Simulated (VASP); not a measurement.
# HfV2 (Fd-3m) in VASP: relaxation of cell and atoms with PBEsol

Aim: the relaxation of cell and atoms of HfV2 with PBEsol.

All numbers are computed with VASP 6.6.1; they aren't measurements. Logs are shortened: lines on timing, memory, paths and dates and some standing lists are left out, and cuts for length are marked.

### Step 1. The cell of the first run

The structure is cubic, space group Fd-3m (No. 227). The conventional cell has a = 7.220 Å, b = 7.220 Å, c = 7.220 Å, α = 90.00°, β = 90.00°, γ = 90.00°. Within 3.9 Å of Hf (site symmetry -43m) lie 12 V at 2.99 Å and 4 Hf at 3.13 Å. V (site symmetry -3m) has 6 V at 2.55 Å and 6 Hf at 2.99 Å within 3.4 Å.

### Step 2. Relaxation of cell and atoms, PBEsol

Input file INCAR:

```
PREC = Accurate
ENCUT = 600
EDIFF = 1E-7
ISMEAR = 0
SIGMA = 0.1
LREAL = F
LASPH = T
NELM = 60
ALGO = Fast
ISIF = 3
LWAVE = F
LCHARG = F
GGA = PS
IBRION = 2
NSW = 100
EDIFFG = -0.005
```

Input file KPOINTS:

```
Automatic mesh
0
Gamma
  8 8 8
```

Input file POSCAR:

```
HfV2
1.0
    0.0000000000      3.6102162544      3.6102162544
    3.6102162544      0.0000000000      3.6102162544
    3.6102162544      3.6102162544      0.0000000000
Hf V
2 4
Direct
    0.5000000000      0.5000000000      0.5000000000
    0.7500000000      0.7500000000      0.7500000000
    0.1250000000      0.1250000000      0.1250000000
    0.6250000000      0.1250000000      0.1250000000
    0.1250000000      0.1250000000      0.6250000000
    0.1250000000      0.6250000000      0.1250000000
```

Potentials or basis: VASP PAW PBE potentials, release 64 (Hf_pv, V_sv).

Run with:

```console
$ cat potpaw_PBE.64/Hf_pv/POTCAR potpaw_PBE.64/V_sv/POTCAR > POTCAR
$ mpirun -np 1 vasp_std > vasp.out
```

OUTCAR:

```text
PREC = Accurate
   ENCUT = 600
   EDIFF = 1E-7
   ISMEAR = 0
   LREAL = F
   LASPH = T
   NELM = 60
   ISIF = 3
   GGA = PS
   IBRION = 2
   NSW = 100
   EDIFFG = -0.005

 ion  position               nearest neighbor table
   1  0.500  0.500  0.500-   4 2.99   5 2.99   6 2.99   3 2.99   4 2.99   5 2.99   3 2.99   4 2.99
                             6 2.99   3 2.99   5 2.99   6 2.99   2 3.13   2 3.13   2 3.13   2 3.13
   2  0.750  0.750  0.750-   4 2.99   5 2.99   6 2.99   3 2.99   4 2.99   6 2.99   3 2.99   4 2.99
                             5 2.99   3 2.99   5 2.99   6 2.99   1 3.13   1 3.13   1 3.13   1 3.13
   3  0.125  0.125  0.125-   4 2.55   5 2.55   6 2.55   5 2.55   6 2.55   4 2.55   1 2.99   2 2.99
                             1 2.99   2 2.99   1 2.99   2 2.99
   4  0.625  0.125  0.125-   3 2.55   5 2.55   6 2.55   3 2.55   5 2.55   6 2.55   1 2.99   2 2.99
                             2 2.99   1 2.99   2 2.99   1 2.99
   5  0.125  0.125  0.625-   3 2.55   3 2.55   4 2.55   6 2.55   6 2.55   4 2.55   1 2.99   2 2.99
                             1 2.99   2 2.99   1 2.99   2 2.99
   6  0.125  0.625  0.125-   3 2.55   5 2.55   3 2.55   4 2.55   5 2.55   4 2.55   1 2.99   2 2.99
                             1 2.99   2 2.99   1 2.99   2 2.99

  LATTYP: Found a face centered cubic cell.
 ALAT       =     7.2204325088

  Lattice vectors:

 A1 = (   0.0000000000,   3.6102162544,   3.6102162544)
 A2 = (   3.6102162544,   0.0000000000,   3.6102162544)
 A3 = (   3.6102162544,   3.6102162544,   0.0000000000)

Analysis of symmetry for initial positions (statically):
=====================================================================
 Subroutine PRICEL returns:
 Original cell was already a primitive cell.

 Routine SETGRP: Setting up the symmetry group for a
 face centered cubic supercell.

 Subroutine GETGRP returns: Found 48 space group operations
 (whereof 24 operations were pure point group operations)
 out of a pool of 48 trial point group operations.

The static configuration has the point symmetry T_d .
 The point group associated with its full space group is O_h .

Analysis of symmetry for dynamics (positions and initial velocities):
=====================================================================
 Subroutine PRICEL returns:
 Original cell was already a primitive cell.

 Routine SETGRP: Setting up the symmetry group for a
 face centered cubic supercell.

 Subroutine GETGRP returns: Found 48 space group operations
 (whereof 24 operations were pure point group operations)
 out of a pool of 48 trial point group operations.

[... 121 lines left out ...]
   NUPDOWN=      -1.0000    fix difference up-down
   EMIN   =  10.00;   EMAX   =-10.00  energy-range for DOS
   EFERMI =   0.00;   METHOD = LEGACY
   ISMEAR =     0;   SIGMA  =   0.10  broadening in eV -4-tet -1-fermi 0-gaus
   EFERMI_NEDOS =   21; number of points for ismear=-14 and -15
   IALGO  =     68    algorithm
   IMIX   =      4    mixing-type and parameters
     AMIX     =   0.40;   BMIX     =  1.00
     AMIX_MAG =   1.60;   BMIX_MAG =  1.00
  volume/ion in A,a.u.               =      15.68       105.85
  Fermi-wavevector in a.u.,A,eV,Ry     =   1.497301  2.829489 30.503041  2.241910
  Thomas-Fermi vector in A             =   2.609207
   LORBIT       =      0    0 simple, 1 ext, 2 COOP (PROOUT), +10 PAW based schemes
   GGA     = PS    functional components
   LHFCALC =     F    Hartree Fock is set to
   AEXX    =    0.0000 exact exchange contribution
   IVDW    =     0    specifies the selected vdW correction
   LEPSILON=     F    determine dielectric tensor
   LRPA    =     F    only Hartree local field effects (RPA)
 conjugate gradient relaxation of ions
 non-spin polarized calculation
 RMM-DIIS sequential band-by-band and
 Gauss-broadening in eV      SIGMA  =   0.10
  energy-cutoff  :      600.00
  volume of cell :       94.11
 maximum number of plane-waves:      3156
 NGX is ok and might be reduce to    42
   NGX = 21   NGY = 21   NGZ = 21

--------------------------------------- Ionic step        1  -------------------------------------------

 number of electron      71.9999996 magnetization

 Free energy of the ion-electron system (eV)
  ---------------------------------------------------
  ext. energy  EPLUGINS =         0.00000000
  ---------------------------------------------------
  free energy    TOTEN  =       -59.39570075 eV

  energy without entropy =      -59.33002945  energy(sigma->0) =      -59.36286510

------------------------ aborting loop because EDIFF is reached ----------------------------------------

  FORCE on cell =-STRESS in cart. coord.  units (eV):
  Direction    XX          YY          ZZ          XY          YZ          ZX
  --------------------------------------------------------------------------------------
  -------------------------------------------------------------------------------------
  Total       -0.1843960     -0.1843960     -0.1843960      0.0000000      0.0000000     -0.0000000
  in kB       -3.1392965     -3.1392965     -3.1392965      0.0000000      0.0000000     -0.0000000
  external PRESSURE =      -3.1392965 kB  Pullay stress =       0.0000000 kB
[... 67 lines left out ...]
--------------------------------------- Ionic step        3  -------------------------------------------

 number of electron      71.9999995 magnetization

 Free energy of the ion-electron system (eV)
  ---------------------------------------------------
  ext. energy  EPLUGINS =         0.00000000
  ---------------------------------------------------
  free energy    TOTEN  =       -59.39589132 eV

  energy without entropy =      -59.33066515  energy(sigma->0) =      -59.36327824

 E-fermi :   7.4764     XC(G=0): -12.5587

 val. band max:        7.4551186360   @ k =   0.3750   0.1250   0.0000
 cond. band min:       7.4805235745   @ k =   0.5000   0.2500   0.0000
 fundamental gap:      0.0254049385
 Fermi energy:         7.4763884782

 k-point     1 :       0.0000    0.0000    0.0000
  band No.  band energies     occupation
      1     -55.6997      2.00000
      2     -55.4897      2.00000
      3     -55.4897      2.00000
      4     -55.4897      2.00000
      5     -30.3026      2.00000
      6     -29.8398      2.00000
[... 1093 lines left out ...]
     42       9.3155      0.00000
     43       9.9276      0.00000

 [... further k-points ...]

------------------------ aborting loop because EDIFF is reached ----------------------------------------

  FORCE on cell =-STRESS in cart. coord.  units (eV):
  Direction    XX          YY          ZZ          XY          YZ          ZX
  --------------------------------------------------------------------------------------
  -------------------------------------------------------------------------------------
  Total        0.0106464      0.0106464      0.0106464      0.0000000      0.0000000      0.0000000
  in kB        0.1816241      0.1816241      0.1816241      0.0000000      0.0000000      0.0000000
  external PRESSURE =       0.1816241 kB  Pullay stress =       0.0000000 kB
[... 21 lines left out ...]
  FREE ENERGIE OF THE ION-ELECTRON SYSTEM (eV)
  ---------------------------------------------------
  free  energy   TOTEN  =       -59.3958913242 eV

  energy  without entropy=      -59.3306651515  energy(sigma->0) =      -59.36327824

 reached required accuracy - stopping structural energy minimisation
```

OSZICAR:

```text
N       E                     dE             d eps       ncg     rms          rms(c)
DAV:   1     0.104248046262E+04    0.10425E+04   -0.45652E+04  2494   0.205E+03
DAV:   2    -0.177130493696E+01   -0.10443E+04   -0.10311E+04  2494   0.636E+02
DAV:   3    -0.636196975183E+02   -0.61848E+02   -0.60365E+02  3364   0.153E+02
DAV:   4    -0.658564170476E+02   -0.22367E+01   -0.21716E+01  3044   0.251E+01
[... 43 lines left out ...]
RMM:   8    -0.593958909583E+02    0.87362E-06   -0.48127E-06  2804   0.130E-02    0.254E-02
RMM:   9    -0.593958922285E+02   -0.12702E-05   -0.11662E-05  3005   0.121E-02    0.212E-02
RMM:  10    -0.593958915136E+02    0.71488E-06   -0.84149E-07  1989   0.531E-03    0.113E-02
RMM:  11    -0.593958913762E+02    0.13746E-06   -0.31508E-07  1799   0.220E-03    0.732E-03
RMM:  12    -0.593958913242E+02    0.51965E-07   -0.11751E-07  1453   0.140E-03
   3 F= -.59395891E+02 E0= -.59363278E+02  d E =-.190574E-03
```

Run time: 4.8 min. Hardware: 1 thread of AMD EPYC 9R45 (Zen 5), shared host; peak memory 0.31 GiB.

What came out:

```
Free energy                           : -59.3959 eV
Relaxed volume                        : 15.65 Å³/atom
Relaxed cell                          : a = 5.102 Å, b = 5.102 Å, c = 5.102 Å, α = 60.00°, β = 60.00°, γ = 60.00°
Space group after relaxing (to 0.1 Å) : Fd-3m (No. 227)
Energy gained by relaxing             : 0.0 meV/atom
Ionic steps                           : 3
Pressure after relaxing               : 0.0 GPa
Band gap on the k mesh                : zero (bands 36 and 37 overlap by 0.76 eV)
```

Step by step:
```
step  energy change (eV)  largest force (eV/Å)  pressure (GPa)  volume (Å³)
   1              0.0000                0.0000           -0.31        94.11
   2              0.0001                0.0000            0.38        93.69
   3             -0.0002                0.0000            0.02        93.92
```

Final structure:
```
CELL_PARAMETERS angstrom
0.00000 3.60775 3.60775
3.60775 0.00000 3.60775
3.60775 3.60775 0.00000
ATOMIC_POSITIONS crystal
Hf 0.50000 0.50000 0.50000
Hf 0.75000 0.75000 0.75000
V 0.12500 0.12500 0.12500
V 0.62500 0.12500 0.12500
V 0.12500 0.12500 0.62500
V 0.12500 0.62500 0.12500
```

Caveat: the PAW data sets were made with another functional, which shifts forces and pressure a little; spin-orbit coupling is left out, which moves the levels of the heavy elements.

The gap in the log of VASP goes by the Fermi energy; the results here count the filled bands.